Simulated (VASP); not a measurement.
# CoMo (P-6m2) in VASP: single point with r2SCAN

Aim: the single point of CoMo with r2SCAN.

Everything below comes from runs of VASP 6.6.1. Logs are shortened: lines on timing, memory, paths and dates and some standing lists are left out, and cuts for length are marked.

## 1. The cell of the first run

Symmetry: P-6m2, No. 187, hexagonal system. Conventional cell: a = 2.695 Å, b = 2.695 Å, c = 4.184 Å, α = 90.00°, β = 90.00°, γ = 120.00°. Within 3.4 Å of Co (site symmetry -6m2) lie 6 Mo at 2.61 Å and 6 Co at 2.69 Å. Within 3.4 Å of Mo (site symmetry -6m2) lie 6 Co at 2.61 Å and 6 Mo at 2.69 Å.

## 2. Single point, r2SCAN, collinear spin, ferromagnetic start

Contents of POSCAR:

```
CoMo
1.0
    2.6949280000      0.0000000000      0.0000000000
   -1.3474640000      2.3338761094      0.0000000000
    0.0000000000      0.0000000000      4.1836180000
Co Mo
1 1
Direct
    0.6666666667      0.3333333333      0.5000000000
    0.3333333333      0.6666666667      0.0000000000
```

Contents of INCAR.step1:

```
SYSTEM = CoMo
PREC = Accurate
ENCUT = 660
ISMEAR = 0
SIGMA = 0.1
LREAL = .False.
LASPH = .True.
NELM = 200
ISPIN = 2
MAGMOM = 1.8 0
LMAXMIX = 4
NBANDS = 22
GGA = PE
ALGO = Normal
EDIFF = 1E-5
LWAVE = .True.
LCHARG = .False.
GGA_COMPAT = .False.
```

Contents of INCAR.step2:

```
SYSTEM = CoMo
PREC = Accurate
ENCUT = 660
EDIFF = 1E-6
ISMEAR = 0
SIGMA = 0.1
LREAL = .False.
LASPH = .True.
NELM = 200
ALGO = Normal
ISIF = 2
LWAVE = .False.
LCHARG = .True.
ISPIN = 2
MAGMOM = 1.8 0
LORBIT = 11
LMAXMIX = 4
METAGGA = R2SCAN
LMIXTAU = .True.
LELF = .True.
LVHAR = .True.
NBANDS = 22
ISTART = 1
GGA_COMPAT = .False.
```

Contents of KPOINTS:

```
regular mesh
0
Gamma
  13 13 7
  0 0 0
```

Potentials or basis: VASP PAW PBE potentials, release 64 (Co, Mo_sv).

Launch:

```sh
$ cat potpaw_PBE.64/Co/POTCAR potpaw_PBE.64/Mo_sv/POTCAR > POTCAR
$ cp INCAR.step1 INCAR
$ mpirun -np 1 vasp_std > vasp.out
$ cp INCAR.step2 INCAR
$ mpirun -np 1 vasp_std > vasp.out
```

OUTCAR:

```text
SYSTEM = CoMo
   PREC = Accurate
   ENCUT = 660
   EDIFF = 1E-6
   ISMEAR = 0
   LREAL = .False.
   LASPH = .True.
   NELM = 200
   ISIF = 2
   ISPIN = 2
   LORBIT = 11
   METAGGA = R2SCAN
   ISTART = 1

 ion  position               nearest neighbor table
   1  0.667  0.333  0.500-   2 2.61   2 2.61   2 2.61   2 2.61   2 2.61   2 2.61
   2  0.333  0.667  0.000-   1 2.61   1 2.61   1 2.61   1 2.61   1 2.61   1 2.61

  LATTYP: Found a hexagonal cell.
 ALAT       =     2.6949280000
 C/A-ratio  =     1.5524043685

  Lattice vectors:

 A1 = (   2.6949280000,   0.0000000000,   0.0000000000)
 A2 = (  -1.3474640000,   2.3338761094,   0.0000000000)
 A3 = (   0.0000000000,   0.0000000000,   4.1836180000)

Analysis of symmetry for initial positions (statically):
=====================================================================
 Subroutine PRICEL returns:
 Original cell was already a primitive cell.

 Routine SETGRP: Setting up the symmetry group for a
 hexagonal supercell.

 Subroutine GETGRP returns: Found 12 space group operations
 (whereof 12 operations were pure point group operations)
 out of a pool of 24 trial point group operations.

The static configuration has the point symmetry D_3h.

Analysis of symmetry for dynamics (positions and initial velocities):
=====================================================================
 Subroutine PRICEL returns:
 Original cell was already a primitive cell.

 Routine SETGRP: Setting up the symmetry group for a
 hexagonal supercell.

 Subroutine GETGRP returns: Found 12 space group operations
 (whereof 12 operations were pure point group operations)
 out of a pool of 24 trial point group operations.

The dynamic configuration has the point symmetry D_3h.

Analysis of structural, dynamic, and magnetic symmetry:
=====================================================================
 Subroutine PRICEL returns:
 Original cell was already a primitive cell.

 Routine SETGRP: Setting up the symmetry group for a
 hexagonal supercell.

 Subroutine GETGRP returns: Found 12 space group operations
 (whereof 12 operations were pure point group operations)
 out of a pool of 24 trial point group operations.

The overall configuration has the point symmetry D_3h.

 Subroutine INISYM returns: Found 12 space group operations
 (whereof 12 operations are pure point group operations),
 and found     1 'primitive' translations

----------------------------------------------------------------------------------------

                                     Primitive cell

  volume of cell :      26.3134

  direct lattice vectors                    reciprocal lattice vectors
     2.694928000  0.000000000  0.000000000     0.371067427  0.214235879  0.000000000
    -1.347464000  2.333876109  0.000000000     0.000000000  0.428471758  0.000000000
     0.000000000  0.000000000  4.183618000     0.000000000  0.000000000  0.239027559

  length of vectors
     2.694928000  2.694928000  4.183618000     0.428471758  0.428471758  0.239027559

  position of ions in fractional coordinates (direct lattice)
     0.666666667  0.333333333  0.500000000
     0.333333333  0.666666667  0.000000000

  ion indices of the primitive-cell ions
   primitive index   ion index
                 1           1
                 2           2

----------------------------------------------------------------------------------------

 KPOINTS: regular mesh

Automatic generation of k-mesh.
 Grid dimensions read from file:
 generate k-points for:   13   13    7

 Generating k-lattice:

  Cartesian coordinates                     Fractional coordinates (reciprocal lattice)
     0.028543648  0.016479683  0.000000000     0.076923077  0.000000000  0.000000000
     0.000000000  0.032959366  0.000000000     0.000000000  0.076923077  0.000000000
     0.000000000  0.000000000  0.034146794     0.000000000  0.000000000  0.142857143

  Length of vectors
     0.032959366  0.032959366  0.034146794

  Shift w.r.t. Gamma in fractional coordinates (k-lattice)
     0.000000000  0.000000000  0.000000000

 Subroutine IBZKPT returns following result:
 ===========================================

 Found     84 irreducible k-points:

 Following reciprocal coordinates:
            Coordinates               Weight
  0.000000  0.000000  0.000000      1.000000
  0.076923  0.000000  0.000000      6.000000
  0.153846  0.000000  0.000000      6.000000
  0.230769  0.000000  0.000000      6.000000
  0.307692  0.000000  0.000000      6.000000
  0.384615  0.000000  0.000000      6.000000
[... 16 lines left out ...]
  0.076923  0.000000  0.142857     12.000000
  0.153846  0.000000  0.142857     12.000000
 [... further k-points ...]
   k-points           NKPTS =     84   k-points in BZ     NKDIM =     84   number of bands    NBANDS=     22
   number of dos      NEDOS =    301   number of ions     NIONS =      2
   total plane-waves  NPLWV =  20736
   dimension x,y,z NGX =    24 NGY =   24 NGZ =   36
   dimension x,y,z NGXF=    48 NGYF=   48 NGZF=   72
   ions per type =               1   1
   NGX,Y,Z   is equivalent  to a cutoff of  14.81, 14.81, 14.31 a.u.
   NGXF,Y,Z  is equivalent  to a cutoff of  29.61, 29.61, 28.61 a.u.
 SYSTEM =  CoMo
   PREC   = accura    normal or accurate (medium, high low for compatibility)
   ISTART =      1    job   : 0-new  1-cont  2-samecut
   ICHARG =      0    charge: 1-file 2-atom 10-const
   ISPIN  =      2    spin polarized calculation?
   LNONCOLLINEAR =      F non collinear calculations
   LSORBIT =      F    spin-orbit coupling
   LASPH  =      T    aspherical Exc in radial PAW
   ENCUT  =  660.0 eV  48.51 Ry    6.96 a.u.   5.65  5.65  8.76*2*pi/ulx,y,z
   NELM   =    200;   NELMIN=  2; NELMDL=  0     # of ELM steps
   EDIFF  = 0.1E-05   stopping-criterion for ELM
   LREAL  =      F    real-space projection
[... 7 lines left out ...]
   TEBEG  =    0.0;   TEEND  =   0.0 temperature during run
   PSTRESS=    0.0 pullay stress
   NELECT =      23.0000    total number of electrons
   NUPDOWN=      -1.0000    fix difference up-down
   EMIN   =  10.00;   EMAX   =-10.00  energy-range for DOS
   EFERMI =   0.00;   METHOD = LEGACY
   ISMEAR =     0;   SIGMA  =   0.10  broadening in eV -4-tet -1-fermi 0-gaus
   EFERMI_NEDOS =   21; number of points for ismear=-14 and -15
   IALGO  =     38    algorithm
   IMIX   =      4    mixing-type and parameters
     AMIX     =   0.40;   BMIX     =  1.00
     AMIX_MAG =   1.60;   BMIX_MAG =  1.00
  volume/ion in A,a.u.               =      13.16        88.79
  Fermi-wavevector in a.u.,A,eV,Ry     =   1.565279  2.957949 33.335615  2.450099
  Thomas-Fermi vector in A             =   2.667779
   LORBIT       =     11    0 simple, 1 ext, 2 COOP (PROOUT), +10 PAW based schemes
   METAGGA = R2SCAN    functional components
   LHFCALC =     F    Hartree Fock is set to
   AEXX    =    0.0000 exact exchange contribution
   IVDW    =     0    specifies the selected vdW correction
   LEPSILON=     F    determine dielectric tensor
   LRPA    =     F    only Hartree local field effects (RPA)
 spin polarized calculation
 Gauss-broadening in eV      SIGMA  =   0.10
  energy-cutoff  :      660.00
  volume of cell :       26.31
 maximum number of plane-waves:      1031
 NGX is ok and might be reduce to    24
   NGX = 11   NGY = 11   NGZ = 17

 number of electron      23.0000001 magnetization       0.9552480

 Free energy of the ion-electron system (eV)
  ---------------------------------------------------
  ext. energy  EPLUGINS =         0.00000000
  ---------------------------------------------------
  free energy    TOTEN  =       -38.58503595 eV

  energy without entropy =      -38.57366105  energy(sigma->0) =      -38.57934850

 E-fermi :  11.4547     XC(G=0): -14.6391

 val. band max:       11.4531654623   @ k =   0.3846   0.1538   0.1429
 cond. band min:      11.4589941260   @ k =   0.3077   0.2308   0.1429
 fundamental gap:      0.0058286636
 Fermi energy:        11.4546620242

 spin component 1

 k-point     1 :       0.0000    0.0000    0.0000
  band No.  band energies     occupation
      1     -51.3429      1.00000
      2     -24.7261      1.00000
      3     -23.7931      1.00000
      4     -23.7931      1.00000
      5       3.3384      1.00000
      6       6.2097      1.00000
[... 14 lines left out ...]
     21      33.6044      0.00000
     22      33.9034      0.00000

 k-point     2 :       0.0769    0.0000    0.0000
  band No.  band energies     occupation
      1     -51.3266      1.00000
      2     -24.7115      1.00000
      3     -23.8943      1.00000
      4     -23.8155      1.00000
      5       3.5519      1.00000
      6       6.3823      1.00000
[... 14 lines left out ...]
     21      32.2680      0.00000
     22      33.6051      0.00000

 k-point     3 :       0.1538    0.0000    0.0000
  band No.  band energies     occupation
      1     -51.2814      1.00000
      2     -24.6706      1.00000
      3     -24.1696      1.00000
      4     -23.8769      1.00000
      5       4.1508      1.00000
      6       6.7933      1.00000
[... 14 lines left out ...]
     21      31.2529      0.00000
     22      32.9075      0.00000
[... 476 lines left out ...]
 k-point    23 :       0.0769    0.0000    0.1429
  band No.  band energies     occupation
      1     -51.3263      1.00000
      2     -24.7169      1.00000
      3     -23.8942      1.00000
      4     -23.8155      1.00000
      5       3.7897      1.00000
      6       6.4288      1.00000
[... 14 lines left out ...]
     21      32.2344      0.00000
     22      33.3938      0.00000

 k-point    24 :       0.1538    0.0000    0.1429
  band No.  band energies     occupation
      1     -51.2812      1.00000
      2     -24.6754      1.00000
      3     -24.1693      1.00000
      4     -23.8770      1.00000
      5       4.3690      1.00000
      6       6.8622      1.00000
[... 14 lines left out ...]
     21      30.7514      0.00000
     22      32.9663      0.00000

 [... further k-points ...]

 spin component 2

 k-point     1 :       0.0000    0.0000    0.0000
  band No.  band energies     occupation
      1     -51.4187      1.00000
      2     -24.8520      1.00000
      3     -23.8539      1.00000
      4     -23.8539      1.00000
      5       3.1024      1.00000
      6       6.4411      1.00000
[... 14 lines left out ...]
     21      33.8557      0.00000
     22      33.8557      0.00000

 k-point     2 :       0.0769    0.0000    0.0000
  band No.  band energies     occupation
      1     -51.4025      1.00000
      2     -24.8372      1.00000
      3     -23.9549      1.00000
      4     -23.8762      1.00000
      5       3.3147      1.00000
      6       6.6404      1.00000
[... 14 lines left out ...]
     21      32.5281      0.00000
     22      33.5950      0.00000

 k-point     3 :       0.1538    0.0000    0.0000
  band No.  band energies     occupation
      1     -51.3574      1.00000
      2     -24.7958      1.00000
      3     -24.2298      1.00000
      4     -23.9376      1.00000
      5       3.9133      1.00000
      6       7.1307      1.00000
[... 14 lines left out ...]
     21      31.2000      0.00000
     22      32.7537      0.00000
[... 476 lines left out ...]
 k-point    23 :       0.0769    0.0000    0.1429
  band No.  band energies     occupation
      1     -51.4021      1.00000
      2     -24.8430      1.00000
      3     -23.9548      1.00000
      4     -23.8763      1.00000
      5       3.5587      1.00000
      6       6.6610      1.00000
[... 14 lines left out ...]
     21      32.4666      0.00000
     22      33.3843      0.00000

 k-point    24 :       0.1538    0.0000    0.1429
  band No.  band energies     occupation
      1     -51.3571      1.00000
      2     -24.8009      1.00000
      3     -24.2295      1.00000
      4     -23.9377      1.00000
      5       4.1387      1.00000
      6       7.1726      1.00000
[... 14 lines left out ...]
     21      30.7790      0.00000
     22      32.8776      0.00000

 [... further k-points ...]

------------------------ aborting loop because EDIFF is reached ----------------------------------------

  FORCE on cell =-STRESS in cart. coord.  units (eV):
  Direction    XX          YY          ZZ          XY          YZ          ZX
  --------------------------------------------------------------------------------------
  -------------------------------------------------------------------------------------
  Total       -0.3277383     -0.3277383      0.7126397      0.0000000      0.0000000      0.0000000
  in kB      -19.9554159    -19.9554159     43.3913944      0.0000000      0.0000000      0.0000000
  external PRESSURE =       1.1601875 kB  Pullay stress =       0.0000000 kB

 VOLUME and BASIS-vectors are now :
 -----------------------------------------------------------------------------
  energy-cutoff  :      660.00
  volume of cell :       26.31
      direct lattice vectors                 reciprocal lattice vectors
     2.694928000  0.000000000  0.000000000     0.371067427  0.214235879  0.000000000
    -1.347464000  2.333876109  0.000000000     0.000000000  0.428471758  0.000000000
     0.000000000  0.000000000  4.183618000     0.000000000  0.000000000  0.239027559

 POSITION                                       TOTAL-FORCE (eV/Angst)
 -----------------------------------------------------------------------------------
      1.34746      0.77796      2.09181        -0.000000      0.000000      0.000000
     -0.00000      1.55592      0.00000         0.000000     -0.000000      0.000000
 -----------------------------------------------------------------------------------
    total drift:                                0.000000     -0.000000     -0.000000

  FREE ENERGIE OF THE ION-ELECTRON SYSTEM (eV)
  ---------------------------------------------------
  free  energy   TOTEN  =       -38.5850359494 eV

  energy  without entropy=      -38.5736610477  energy(sigma->0) =      -38.57934850

 total charge

# of ion       s       p       d       tot
------------------------------------------
    1        0.497   0.533   7.271   8.301
    2        2.403   6.202   3.980  12.585
--------------------------------------------------
tot          2.900   6.735  11.251  20.887

 magnetization (x)

# of ion       s       p       d       tot
------------------------------------------
    1       -0.003  -0.021   1.166   1.142
    2       -0.007  -0.018  -0.083  -0.107
--------------------------------------------------
tot         -0.009  -0.039   1.082   1.034
```

It took 5 min on 1 thread of Intel Xeon Platinum 8488C (Sapphire Rapids), shared host; peak memory 0.25 GiB.

What came out:

* Free energy: -38.5850 eV
* Pressure: 0.1 GPa
* Net moment: 0.96 μB per cell
* Site moments: Co +1.14; Mo -0.11 μB
* Valence electrons inside the program's atomic spheres: Co 8.30; Mo 12.59

Stress tensor (GPa, compression positive):
```
-2.00  0.00  0.00
 0.00 -2.00  0.00
 0.00  0.00  4.34
```

Caveat: the PAW data sets were made with another functional, which shifts forces and pressure a little.
